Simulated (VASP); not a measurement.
# LuP (I4/mmm) in VASP: a series of runs

Runs on LuP. Level: PBEsol. Tasks: single point.

All numbers are computed with VASP 6.6.1; they aren't measurements. Logs are shortened: lines on timing, memory, paths and dates and some standing lists are left out, and cuts for length are marked.

## Step 1: The crystal as given

It takes space group I4/mmm (No. 139, tetragonal). The conventional cell has a = 3.880 Å, b = 3.880 Å, c = 5.524 Å, α = 90.00°, β = 90.00°, γ = 90.00°. Lu (site symmetry 4/mmm) is surrounded by 6 P at 2.74 to 2.76 Å. Around P (site symmetry 4/mmm) lie 6 Lu at 2.74 to 2.76 Å.

The cell comes from a database or a generator and needn't be the stable form of this composition.

## Step 2: Single point, PBEsol

INCAR reads:

```
  ALGO = Normal
  EDIFF = 1E-6
  ENCUT = 520
  GGA = PS
  ISIF = 2
  ISMEAR = 0
  LASPH = T
  LCHARG = F
  LREAL = F
  LWAVE = F
  NBANDS = 22
  NELM = 100
  PREC = Accurate
  SIGMA = 0.15
```

KPOINTS reads:

```
k-points
0
Gamma
  11 11 11
```

POSCAR reads:

```
LuP
1.0
    0.0000000000      2.7434446200      2.7618570000
    2.7434446200      0.0000000000      2.7618570000
    2.7434446200      2.7434446200      0.0000000000
Lu P
1 1
Direct
    0.0000000000      0.0000000000      0.0000000000
    0.5000000000      0.5000000000      0.5000000000
```

Potentials or basis: VASP PAW PBE potentials, release 64 (Lu, P).

Launch:

```console
> cat potpaw_PBE.64/Lu/POTCAR potpaw_PBE.64/P/POTCAR > POTCAR
> mpirun -np 1 vasp_std > vasp.out
```

OUTCAR:

```text
EDIFF = 1E-6
   ENCUT = 520
   GGA = PS
   ISIF = 2
   ISMEAR = 0
   LASPH = T
   LREAL = F
   NELM = 100
   PREC = Accurate

 ion  position               nearest neighbor table
   1  0.000  0.000  0.000-   2 2.74   2 2.74   2 2.74   2 2.74   2 2.76   2 2.76
   2  0.500  0.500  0.500-   1 2.74   1 2.74   1 2.74   1 2.74   1 2.76   1 2.76

  LATTYP: Found a body centered tetragonal cell.
 ALAT       =     3.8798165892
 C/A-ratio  =     1.4237049286

  Lattice vectors:

 A1 = (  -2.7434446200,   0.0000000000,   2.7618570000)
 A2 = (   2.7434446200,   0.0000000000,   2.7618570000)
 A3 = (   0.0000000000,   2.7434446200,  -2.7618570000)

Analysis of symmetry for initial positions (statically):
=====================================================================
 Subroutine PRICEL returns:
 Original cell was already a primitive cell.

 Routine SETGRP: Setting up the symmetry group for a
 body centered tetragonal supercell.

 Subroutine GETGRP returns: Found 16 space group operations
 (whereof 16 operations were pure point group operations)
 out of a pool of 16 trial point group operations.

The static configuration has the point symmetry D_4h.

Analysis of symmetry for dynamics (positions and initial velocities):
=====================================================================
 Subroutine PRICEL returns:
 Original cell was already a primitive cell.

 Routine SETGRP: Setting up the symmetry group for a
 body centered tetragonal supercell.

 Subroutine GETGRP returns: Found 16 space group operations
 (whereof 16 operations were pure point group operations)
 out of a pool of 16 trial point group operations.

The dynamic configuration has the point symmetry D_4h.

 Subroutine INISYM returns: Found 16 space group operations
 (whereof 16 operations are pure point group operations),
 and found     1 'primitive' translations

----------------------------------------------------------------------------------------

                                     Primitive cell

  volume of cell :      41.5742

  direct lattice vectors                    reciprocal lattice vectors
     0.000000000  2.743444620  2.761857000    -0.182252631  0.182252631  0.181037613
     2.743444620  0.000000000  2.761857000     0.182252631 -0.182252631  0.181037613
     2.743444620  2.743444620  0.000000000     0.182252631  0.182252631 -0.181037613

  length of vectors
     3.892857880  3.892857880  3.879816589     0.314970888  0.314970888  0.314970888

  position of ions in fractional coordinates (direct lattice)
     0.000000000  0.000000000  0.000000000
     0.500000000  0.500000000  0.500000000

  ion indices of the primitive-cell ions
   primitive index   ion index
                 1           1
                 2           2

----------------------------------------------------------------------------------------

 KPOINTS: k-points

Automatic generation of k-mesh.
 Grid dimensions read from file:
 generate k-points for:   11   11   11

 Generating k-lattice:

  Cartesian coordinates                     Fractional coordinates (reciprocal lattice)
    -0.016568421  0.016568421  0.016457965     0.090909091  0.000000000  0.000000000
     0.016568421 -0.016568421  0.016457965     0.000000000  0.090909091  0.000000000
     0.016568421  0.016568421 -0.016457965    -0.000000000 -0.000000000  0.090909091

  Length of vectors
     0.028633717  0.028633717  0.028633717

  Shift w.r.t. Gamma in fractional coordinates (k-lattice)
     0.000000000  0.000000000  0.000000000

 Subroutine IBZKPT returns following result:
 ===========================================

 Found    126 irreducible k-points:

 Following reciprocal coordinates:
            Coordinates               Weight
  0.000000  0.000000  0.000000      1.000000
  0.090909 -0.000000  0.000000      8.000000
  0.181818  0.000000  0.000000      8.000000
  0.272727 -0.000000  0.000000      8.000000
  0.363636 -0.000000  0.000000      8.000000
  0.454545 -0.000000  0.000000      8.000000
[... 16 lines left out ...]
 -0.272727  0.181818  0.000000      8.000000
 -0.181818  0.181818  0.000000      4.000000
 [... further k-points ...]
   k-points           NKPTS =    126   k-points in BZ     NKDIM =    126   number of bands    NBANDS=     22
   number of dos      NEDOS =    301   number of ions     NIONS =      2
   total plane-waves  NPLWV =  27000
   dimension x,y,z NGX =    30 NGY =   30 NGZ =   30
   dimension x,y,z NGXF=    60 NGYF=   60 NGZF=   60
   ions per type =               1   1
   NGX,Y,Z   is equivalent  to a cutoff of  12.81, 12.81, 12.85 a.u.
   NGXF,Y,Z  is equivalent  to a cutoff of  25.62, 25.62, 25.71 a.u.
 SYSTEM =  unknown system
   PREC   = accura    normal or accurate (medium, high low for compatibility)
   ISTART =      0    job   : 0-new  1-cont  2-samecut
   ICHARG =      2    charge: 1-file 2-atom 10-const
   ISPIN  =      1    spin polarized calculation?
   LNONCOLLINEAR =      F non collinear calculations
   LSORBIT =      F    spin-orbit coupling
   LASPH  =      T    aspherical Exc in radial PAW
   ENCUT  =  520.0 eV  38.22 Ry    6.18 a.u.   7.24  7.24  7.21*2*pi/ulx,y,z
   NELM   =    100;   NELMIN=  2; NELMDL= -5     # of ELM steps
   EDIFF  = 0.1E-05   stopping-criterion for ELM
   LREAL  =      F    real-space projection
   EDIFFG = 0.1E-04   stopping-criterion for IOM
   NSW    =      0    number of steps for IOM
   IBRION =     -1    ionic relax: 0-MD 1-quasi-New 2-CG
   NFREE  =      0    steps in history (QN), initial steepest desc. (CG)
   ISIF   =      2    stress and relaxation
   ISYM   =      2    0-nonsym 1-usesym 2-fastsym
   POTIM  = 0.5000    time-step for ionic-motion
   TEBEG  =    0.0;   TEEND  =   0.0 temperature during run
   PSTRESS=    0.0 pullay stress
   NELECT =      30.0000    total number of electrons
   NUPDOWN=      -1.0000    fix difference up-down
   EMIN   =  10.00;   EMAX   =-10.00  energy-range for DOS
   EFERMI =   0.00;   METHOD = LEGACY
   ISMEAR =     0;   SIGMA  =   0.15  broadening in eV -4-tet -1-fermi 0-gaus
   EFERMI_NEDOS =   21; number of points for ismear=-14 and -15
   IALGO  =     38    algorithm
   IMIX   =      4    mixing-type and parameters
     AMIX     =   0.40;   BMIX     =  1.00
     AMIX_MAG =   1.60;   BMIX_MAG =  1.00
  volume/ion in A,a.u.               =      20.79       140.28
  Fermi-wavevector in a.u.,A,eV,Ry     =   1.468388  2.774850 29.336369  2.156162
  Thomas-Fermi vector in A             =   2.583891
   LORBIT       =      0    0 simple, 1 ext, 2 COOP (PROOUT), +10 PAW based schemes
   GGA     = PS    functional components
   LHFCALC =     F    Hartree Fock is set to
   AEXX    =    0.0000 exact exchange contribution
   IVDW    =     0    specifies the selected vdW correction
   LEPSILON=     F    determine dielectric tensor
   LRPA    =     F    only Hartree local field effects (RPA)
 non-spin polarized calculation
 Gauss-broadening in eV      SIGMA  =   0.15
  energy-cutoff  :      520.00
  volume of cell :       41.57
 maximum number of plane-waves:      1139
 NGX is ok and might be reduce to    30
   NGX = 15   NGY = 15   NGZ = 15

 number of electron      30.0000001 magnetization

 Free energy of the ion-electron system (eV)
  ---------------------------------------------------
  ext. energy  EPLUGINS =         0.00000000
  ---------------------------------------------------
  free energy    TOTEN  =       -13.90520962 eV

  energy without entropy =      -13.90177368  energy(sigma->0) =      -13.90349165

 E-fermi :   4.1353     XC(G=0): -11.1597

 val. band max:        4.1255002930   @ k =  -0.4545   0.0000   0.4545
 cond. band min:       4.1427945142   @ k =  -0.4545   0.4545   0.0000
 fundamental gap:      0.0172942212
 Fermi energy:         4.1352516466

 k-point     1 :       0.0000    0.0000    0.0000
  band No.  band energies     occupation
      1     -51.5154      2.00000
      2     -22.1422      2.00000
      3     -22.1387      2.00000
      4     -22.1387      2.00000
      5      -7.0183      2.00000
      6      -0.3617      2.00000
[... 14 lines left out ...]
     21       8.5033      0.00000
     22      12.8385      0.00000

 k-point     2 :       0.0909   -0.0000    0.0000
  band No.  band energies     occupation
      1     -51.5149      2.00000
      2     -22.1560      2.00000
      3     -22.1426      2.00000
      4     -22.1403      2.00000
      5      -6.8983      2.00000
      6      -0.3661      2.00000
[... 14 lines left out ...]
     21       9.0883      0.00000
     22      13.2315      0.00000

 k-point     3 :       0.1818    0.0000    0.0000
  band No.  band energies     occupation
      1     -51.5136      2.00000
      2     -22.1985      2.00000
      3     -22.1476      2.00000
      4     -22.1446      2.00000
      5      -6.5547      2.00000
      6      -0.3817      2.00000
[... 14 lines left out ...]
     21      10.3401      0.00000
     22      14.0967      0.00000

 k-point     4 :       0.2727   -0.0000    0.0000
  band No.  band energies     occupation
      1     -51.5120      2.00000
      2     -22.2534      2.00000
      3     -22.1539      2.00000
      4     -22.1503      2.00000
      5      -6.0387      2.00000
      6      -0.4152      2.00000
[... 14 lines left out ...]
     21      11.2505      0.00000
     22      13.8977      0.00000

 k-point     5 :       0.3636   -0.0000    0.0000
  band No.  band energies     occupation
      1     -51.5104      2.00000
      2     -22.3032      2.00000
      3     -22.1596      2.00000
      4     -22.1555      2.00000
      5      -5.4543      2.00000
      6      -0.5346      2.00000
[... 14 lines left out ...]
     21      11.2792      0.00000
     22      13.7426      0.00000

 k-point     6 :       0.4545   -0.0000    0.0000
  band No.  band energies     occupation
      1     -51.5095      2.00000
      2     -22.3324      2.00000
      3     -22.1630      2.00000
      4     -22.1586      2.00000
      5      -5.0118      2.00000
      6      -0.9116      2.00000
[... 14 lines left out ...]
     21      11.5925      0.00000
     22      13.4813      0.00000

 k-point     7 :       0.0909    0.0909    0.0000
  band No.  band energies     occupation
      1     -51.5147      2.00000
      2     -22.1572      2.00000
      3     -22.1439      2.00000
      4     -22.1439      2.00000
      5      -6.8645      2.00000
      6      -0.3632      2.00000
[... 324 lines left out ...]
      6      -0.4309      2.00000
[... 14 lines left out ...]
     21      11.3937      0.00000
     22      13.3586      0.00000

 k-point    21 :      -0.4545    0.1818    0.0000
  band No.  band energies     occupation
      1     -51.5087      2.00000
      2     -22.3137      2.00000
      3     -22.1989      2.00000
      4     -22.1701      2.00000
      5      -5.0403      2.00000
      6      -0.5200      2.00000
[... 14 lines left out ...]
     21      11.0550      0.00000
     22      13.7119      0.00000

 k-point    22 :      -0.3636    0.1818    0.0000
  band No.  band energies     occupation
      1     -51.5090      2.00000
      2     -22.3055      2.00000
      3     -22.2035      2.00000
      4     -22.1633      2.00000
      5      -5.1108      2.00000
      6      -0.5068      2.00000
[... 14 lines left out ...]
     21      12.3872      0.00000
     22      13.6019      0.00000

 k-point    23 :      -0.2727    0.1818    0.0000
  band No.  band energies     occupation
      1     -51.5100      2.00000
      2     -22.2803      2.00000
      3     -22.1988      2.00000
      4     -22.1549      2.00000
      5      -5.4638      2.00000
      6      -0.4346      2.00000
[... 14 lines left out ...]
     21      12.8752      0.00000
     22      13.9664      0.00000

 k-point    24 :      -0.1818    0.1818    0.0000
  band No.  band energies     occupation
      1     -51.5114      2.00000
      2     -22.2483      2.00000
      3     -22.1836      2.00000
      4     -22.1477      2.00000
      5      -5.9152      2.00000
      6      -0.4026      2.00000
[... 14 lines left out ...]
     21      11.2926      0.00000
     22      14.3049      0.00000

 [... further k-points ...]

------------------------ aborting loop because EDIFF is reached ----------------------------------------

  FORCE on cell =-STRESS in cart. coord.  units (eV):
  Direction    XX          YY          ZZ          XY          YZ          ZX
  --------------------------------------------------------------------------------------
  -------------------------------------------------------------------------------------
  Total       -0.4611990     -0.4611990     -0.7900187      0.0000000      0.0000000     -0.0000000
  in kB      -17.7735997    -17.7735997    -30.4455901      0.0000000      0.0000000     -0.0000000
  external PRESSURE =     -21.9975965 kB  Pullay stress =       0.0000000 kB

 VOLUME and BASIS-vectors are now :
 -----------------------------------------------------------------------------
  energy-cutoff  :      520.00
  volume of cell :       41.57
      direct lattice vectors                 reciprocal lattice vectors
     0.000000000  2.743444620  2.761857000    -0.182252631  0.182252631  0.181037613
     2.743444620  0.000000000  2.761857000     0.182252631 -0.182252631  0.181037613
     2.743444620  2.743444620  0.000000000     0.182252631  0.182252631 -0.181037613

 POSITION                                       TOTAL-FORCE (eV/Angst)
 -----------------------------------------------------------------------------------
      0.00000      0.00000      0.00000         0.000000     -0.000000      0.000000
      2.74344      2.74344      2.76186         0.000000      0.000000     -0.000000
 -----------------------------------------------------------------------------------
    total drift:                               -0.000000      0.000000      0.000000

  FREE ENERGIE OF THE ION-ELECTRON SYSTEM (eV)
  ---------------------------------------------------
  free  energy   TOTEN  =       -13.9052096223 eV

  energy  without entropy=      -13.9017736818  energy(sigma->0) =      -13.90349165
```

It took 90 s on 1 thread of Intel Xeon Platinum 8488C (Sapphire Rapids), shared host; peak memory 0.27 GiB.

What came out:

* Free energy: -13.9052 eV
* Pressure: -2.2 GPa
* Band gap on the k mesh: none (metal or under the smearing width)

Stress tensor (GPa, compression positive):
```
-1.78  0.00  0.00
 0.00 -1.78  0.00
 0.00  0.00 -3.04
```

Caveat: the PAW data sets were made with another functional, which shifts forces and pressure a little. The run has no spin-orbit coupling, so splittings on Lu are missing.

[end of part 1 of 2]
